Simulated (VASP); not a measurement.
# TiPd in VASP: a series of runs

TiPd is run at these levels: PBEsol; tasks: single point.

All numbers are computed with VASP 6.6.1; they aren't measurements. Logs are shortened: lines on timing, memory, paths and dates and some standing lists are left out, and cuts for length are marked.

## Step 1: The cell of the first run

It takes space group Pmma (No. 51, orthorhombic). Conventional cell: a = 4.660 Å, b = 2.830 Å, c = 4.971 Å, α = 90.00°, β = 90.00°, γ = 90.00°. Pd (site symmetry mm2) has 8 Ti at 2.78 to 2.93 Å and 4 Pd at 2.83 to 2.98 Å within 3.7 Å. Within 3.7 Å of Ti (site symmetry mm2) lie 8 Pd at 2.78 to 2.93 Å and 4 Ti at 2.83 to 3.08 Å.

## Step 2: Single point, PBEsol (volume scaled by 1.06)

The input, INCAR:

```
SYSTEM = TiPd
ALGO = Fast
EDIFF = 1E-7
ENCUT = 520
GGA = PS
ISIF = 2
ISMEAR = -1
LASPH = .TRUE.
LCHARG = .FALSE.
LREAL = .FALSE.
LWAVE = .FALSE.
NBANDS = 30
NELM = 80
PREC = Accurate
SIGMA = 0.05
```

The input, KPOINTS:

```
k-points
0
G
  6 10 6
  0 0 0
```

The input, POSCAR:

```
TiPd
1.0
    4.6600913207      0.0000000000      0.0000000000
    0.0000000000      2.8295173372      0.0000000000
    0.0000000000      0.0000000000      4.9714091328
Pd Ti
2 2
Direct
    0.7500000000      0.5000000000      0.8133955200
    0.2500000000      0.5000000000      0.1866044800
    0.7500000000      0.0000000000      0.2975221400
    0.2500000000      0.0000000000      0.7024778600
```

Potentials or basis: VASP PAW PBE potentials, release 64 (Pd, Ti_sv).

Command:

```
> cat potpaw_PBE.64/Pd/POTCAR potpaw_PBE.64/Ti_sv/POTCAR > POTCAR
> mpirun -np 1 vasp_std > vasp.out
```

OUTCAR:

```text
SYSTEM = TiPd
   EDIFF = 1E-7
   ENCUT = 520
   GGA = PS
   ISIF = 2
   ISMEAR = -1
   LASPH = .TRUE.
   LREAL = .FALSE.
   NELM = 80
   PREC = Accurate

 ion  position               nearest neighbor table
   1  0.750  0.500  0.813-   4 2.78   4 2.78   4 2.78   4 2.78   3 2.79   3 2.79   3 2.93   3 2.93
                             2 2.98   2 2.98
   2  0.250  0.500  0.187-   3 2.78   3 2.78   3 2.78   3 2.78   4 2.79   4 2.79   4 2.93   4 2.93
                             1 2.98   1 2.98
   3  0.750  0.000  0.298-   2 2.78   2 2.78   2 2.78   2 2.78   1 2.79   1 2.79   1 2.93   1 2.93

   4  0.250  0.000  0.702-   1 2.78   1 2.78   1 2.78   1 2.78   2 2.79   2 2.79   2 2.93   2 2.93

  LATTYP: Found a simple orthorhombic cell.
 ALAT       =     2.8295173372
 B/A-ratio  =     1.6469562704
 C/A-ratio  =     1.7569813294

  Lattice vectors:

 A1 = (   0.0000000000,  -2.8295173372,   0.0000000000)
 A2 = (   4.6600913207,   0.0000000000,   0.0000000000)
 A3 = (   0.0000000000,   0.0000000000,   4.9714091328)

Analysis of symmetry for initial positions (statically):
=====================================================================
 Subroutine PRICEL returns:
 Original cell was already a primitive cell.

 Routine SETGRP: Setting up the symmetry group for a
 simple orthorhombic supercell.

 Subroutine GETGRP returns: Found  8 space group operations
 (whereof  4 operations were pure point group operations)
 out of a pool of  8 trial point group operations.

The static configuration has the point symmetry C_2h.
 The point group associated with its full space group is D_2h.

Analysis of symmetry for dynamics (positions and initial velocities):
=====================================================================
 Subroutine PRICEL returns:
 Original cell was already a primitive cell.

 Routine SETGRP: Setting up the symmetry group for a
 simple orthorhombic supercell.

 Subroutine GETGRP returns: Found  8 space group operations
 (whereof  4 operations were pure point group operations)
 out of a pool of  8 trial point group operations.

The dynamic configuration has the point symmetry C_2h.
 The point group associated with its full space group is D_2h.

 Subroutine INISYM returns: Found  8 space group operations
 (whereof  4 operations are pure point group operations),
 and found     1 'primitive' translations

----------------------------------------------------------------------------------------

                                     Primitive cell

  volume of cell :      65.5521

[... 88 lines left out ...]
   LSORBIT =      F    spin-orbit coupling
   LASPH  =      T    aspherical Exc in radial PAW
   ENCUT  =  520.0 eV  38.22 Ry    6.18 a.u.   8.66  5.26  9.24*2*pi/ulx,y,z
   NELM   =     80;   NELMIN=  2; NELMDL= -5     # of ELM steps
   EDIFF  = 0.1E-06   stopping-criterion for ELM
   LREAL  =      F    real-space projection
   EDIFFG = 0.1E-05   stopping-criterion for IOM
   NSW    =      0    number of steps for IOM
   IBRION =     -1    ionic relax: 0-MD 1-quasi-New 2-CG
   NFREE  =      0    steps in history (QN), initial steepest desc. (CG)
   ISIF   =      2    stress and relaxation
   ISYM   =      2    0-nonsym 1-usesym 2-fastsym
   POTIM  = 0.5000    time-step for ionic-motion
   TEBEG  =    0.0;   TEEND  =   0.0 temperature during run
   PSTRESS=    0.0 pullay stress
   NELECT =      44.0000    total number of electrons
   NUPDOWN=      -1.0000    fix difference up-down
   EMIN   =  10.00;   EMAX   =-10.00  energy-range for DOS
   EFERMI =   0.00;   METHOD = LEGACY
   ISMEAR =    -1;   SIGMA  =   0.05  broadening in eV -4-tet -1-fermi 0-gaus
   EFERMI_NEDOS =   21; number of points for ismear=-14 and -15
   IALGO  =     68    algorithm
   IMIX   =      4    mixing-type and parameters
     AMIX     =   0.40;   BMIX     =  1.00
     AMIX_MAG =   1.60;   BMIX_MAG =  1.00
  volume/ion in A,a.u.               =      16.39       110.59
  Fermi-wavevector in a.u.,A,eV,Ry     =   1.433388  2.708710 27.954528  2.054600
  Thomas-Fermi vector in A             =   2.552911
   LORBIT       =      0    0 simple, 1 ext, 2 COOP (PROOUT), +10 PAW based schemes
   GGA     = PS    functional components
   LHFCALC =     F    Hartree Fock is set to
   AEXX    =    0.0000 exact exchange contribution
   IVDW    =     0    specifies the selected vdW correction
   LEPSILON=     F    determine dielectric tensor
   LRPA    =     F    only Hartree local field effects (RPA)
 non-spin polarized calculation
 RMM-DIIS sequential band-by-band and
  energy-cutoff  :      520.00
  volume of cell :       65.55
 maximum number of plane-waves:      1786
 NGX is ok and might be reduce to    36
   NGX = 17   NGY = 11   NGZ = 19

 number of electron      44.0000003 magnetization

 Free energy of the ion-electron system (eV)
  ---------------------------------------------------
  ext. energy  EPLUGINS =         0.00000000
  ---------------------------------------------------
  free energy    TOTEN  =       -30.68884049 eV

  energy without entropy =      -30.65043592  energy(sigma->0) =      -30.66963820

 E-fermi :   9.0250     XC(G=0): -12.3346

 val. band max:        9.0154615275   @ k =   0.5000   0.5000   0.5000
 cond. band min:       9.0257807618   @ k =   0.1667   0.1000   0.3333
 fundamental gap:      0.0103192343
 Fermi energy:         9.0249863581

 k-point     1 :       0.0000    0.0000    0.0000
  band No.  band energies     occupation
      1     -48.0462      2.00000
      2     -48.0240      2.00000
      3     -24.4848      2.00000
      4     -24.4694      2.00000
      5     -24.3790      2.00000
      6     -24.3677      2.00000
[... 781 lines left out ...]
     29      12.4727      0.00000
     30      12.4727      0.00000

 [... further k-points ...]
[... 5 lines left out ...]
  --------------------------------------------------------------------------------------
  -------------------------------------------------------------------------------------
  Total       -5.0530016     -4.9996271     -4.8236821      0.0000000      0.0000000      0.0000000
  in kB     -123.5019252   -122.1973830   -117.8970582      0.0000000      0.0000000      0.0000000
  external PRESSURE =    -121.1987888 kB  Pullay stress =       0.0000000 kB

 VOLUME and BASIS-vectors are now :
 -----------------------------------------------------------------------------
  energy-cutoff  :      520.00
  volume of cell :       65.55
      direct lattice vectors                 reciprocal lattice vectors
     4.660091321  0.000000000  0.000000000     0.214588069  0.000000000  0.000000000
     0.000000000  2.829517337  0.000000000     0.000000000  0.353417167  0.000000000
     0.000000000  0.000000000  4.971409133     0.000000000  0.000000000  0.201150212

 POSITION                                       TOTAL-FORCE (eV/Angst)
 -----------------------------------------------------------------------------------
      3.49507      1.41476      4.04372         0.000000     -0.000000      0.025761
      1.16502      1.41476      0.92769        -0.000000      0.000000     -0.025761
      3.49507      0.00000      1.47910         0.000000     -0.000000     -0.151269
      1.16502      0.00000      3.49230         0.000000     -0.000000      0.151269
 -----------------------------------------------------------------------------------
    total drift:                                0.000000      0.000000     -0.000000

  FREE ENERGIE OF THE ION-ELECTRON SYSTEM (eV)
  ---------------------------------------------------
  free  energy   TOTEN  =       -30.6888404886 eV

  energy  without entropy=      -30.6504359156  energy(sigma->0) =      -30.66963820
```

OSZICAR:

```text
N       E                     dE             d eps       ncg     rms          rms(c)
DAV:   1     0.487069812130E+03    0.48707E+03   -0.21993E+04  5760   0.170E+03
DAV:   2     0.137945695430E+02   -0.47328E+03   -0.45605E+03  5994   0.484E+02
DAV:   3    -0.316449739634E+02   -0.45440E+02   -0.44079E+02  9308   0.132E+02
[... 34 lines left out ...]
RMM:  38    -0.306888400998E+02   -0.18888E-06   -0.21889E-06  6489   0.494E-03    0.748E-04
RMM:  39    -0.306888402235E+02   -0.12371E-06   -0.15089E-06  6518   0.465E-03    0.748E-04
RMM:  40    -0.306888403385E+02   -0.11503E-06   -0.13946E-06  6381   0.438E-03    0.751E-04
RMM:  41    -0.306888404180E+02   -0.79509E-07   -0.10038E-06  6263   0.415E-03    0.744E-04
RMM:  42    -0.306888404886E+02   -0.70590E-07   -0.91163E-07  6134   0.392E-03
   1 F= -.30688840E+02 E0= -.30669638E+02  d E =-.384046E-01
```

Run time: 7.7 min. Hardware: 1 thread of Intel Xeon Platinum 8488C (Sapphire Rapids), shared host; peak memory 0.3 GiB.

What came out:

* Free energy: -30.6888 eV
* Pressure: -12.1 GPa
* Largest force: 0.151 eV/Å
* Band gap on the k mesh: zero (band 22 reaches 9.88 eV, above the bottom of band 23 at 8.39 eV)

Forces in eV/Å, atoms in the order of the input:
```
Pd   0.000  0.000  0.026
Pd   0.000  0.000 -0.026
Ti   0.000  0.000 -0.151
Ti   0.000  0.000  0.151
```

Caveat: the PAW data sets were made with another functional, which shifts forces and pressure a little.

## Step 3: Single point, PBEsol (atoms moved at random)

The input, INCAR:

```
SYSTEM = TiPd
  PREC = Accurate
  ENCUT = 520
  EDIFF = 1E-6
  ISMEAR = -1
  SIGMA = 0.05
  LREAL = .FALSE.
  LASPH = .TRUE.
  NELM = 80
  ALGO = Fast
  ISIF = 2
  LWAVE = .FALSE.
  LCHARG = .FALSE.
  GGA = PS
  NBANDS = 30
```

The input, KPOINTS:

```
Automatic mesh
0
G
  6 10 6
  0 0 0
```

The input, POSCAR:

```
TiPd
1.0
    4.5704518600      0.0000000000      0.0000000000
    0.0000000000      2.7750899900      0.0000000000
    0.0000000000      0.0000000000      4.8757813000
Pd Ti
2 2
Direct
    0.7520640000      0.4965340000      0.8195420000
    0.2617950000      0.5149970000      0.1843620000
    0.7541870000      0.0018220000      0.2983370000
    0.2490400000     -0.0088650000      0.7068760000
```

Potentials or basis: VASP PAW PBE potentials, release 64 (Pd, Ti_sv).

Command:

```
> cat potpaw_PBE.64/Pd/POTCAR potpaw_PBE.64/Ti_sv/POTCAR > POTCAR
> mpirun -np 1 vasp_std > vasp.out
```

Wall time 11 min (1 thread of Intel Xeon Platinum 8488C (Sapphire Rapids), shared host); peak memory 0.4 GiB.

Results (log left out):

| Item | Value |
| --- | --- |
| Free energy | -30.8670 eV |
| Pressure | -3.8 GPa |
| Largest force | 0.339 eV/Å |
| Band gap on the k mesh | zero (band 22 reaches 10.72 eV, above the bottom of band 23 at 9.13 eV) |

Forces in eV/Å, atoms in the order of the input:
```
Pd   0.016  0.002 -0.201
Pd  -0.209 -0.147  0.223
Ti   0.127  0.061  0.108
Ti   0.066  0.084 -0.130
```

Stress tensor (GPa, compression positive):
```
-4.02  0.01 -0.17
 0.01 -3.98 -0.47
-0.17 -0.47 -3.42
```

Levels at points of the mesh, in eV from the Fermi level:
```
           k point  band 18  band 19  band 20  band 21  band 22  band 23  band 24  band 25  band 26  band 27
(0.00, 0.00, 0.00)    -2.39    -2.32    -1.81    -0.64    -0.27    -0.09     0.28     0.47     1.91     2.47
(0.50, 0.00, 0.00)    -2.80    -2.27    -2.22    -0.70    -0.68     0.41     0.49     0.78     0.84     2.06
(0.00, 0.50, 0.00)    -2.63    -1.55    -1.37    -1.27    -0.72     0.05     0.36     0.86     1.42     1.90
(0.50, 0.50, 0.00)    -3.12    -0.66    -0.61    -0.61    -0.52     0.34     0.35     0.73     0.82     2.68
(0.00, 0.00, 0.50)    -2.52    -2.45    -2.27    -0.97    -0.44    -0.32     0.06     0.14     0.90     1.94
(0.50, 0.00, 0.50)    -2.69    -2.16    -2.13    -1.56    -1.50    -0.69    -0.66     0.83     0.93     1.72
(0.00, 0.50, 0.50)    -2.61    -1.03    -0.43    -0.21     0.31     0.37     0.41     0.65     2.26     2.48
(0.50, 0.50, 0.50)    -1.99    -0.01     0.03     0.85     0.90     1.06     1.13     1.30     1.35     2.38
```

Caveat: the cell differs from its parent crystal (atoms moved at random); the PAW data sets were made with another functional, which shifts forces and pressure a little.
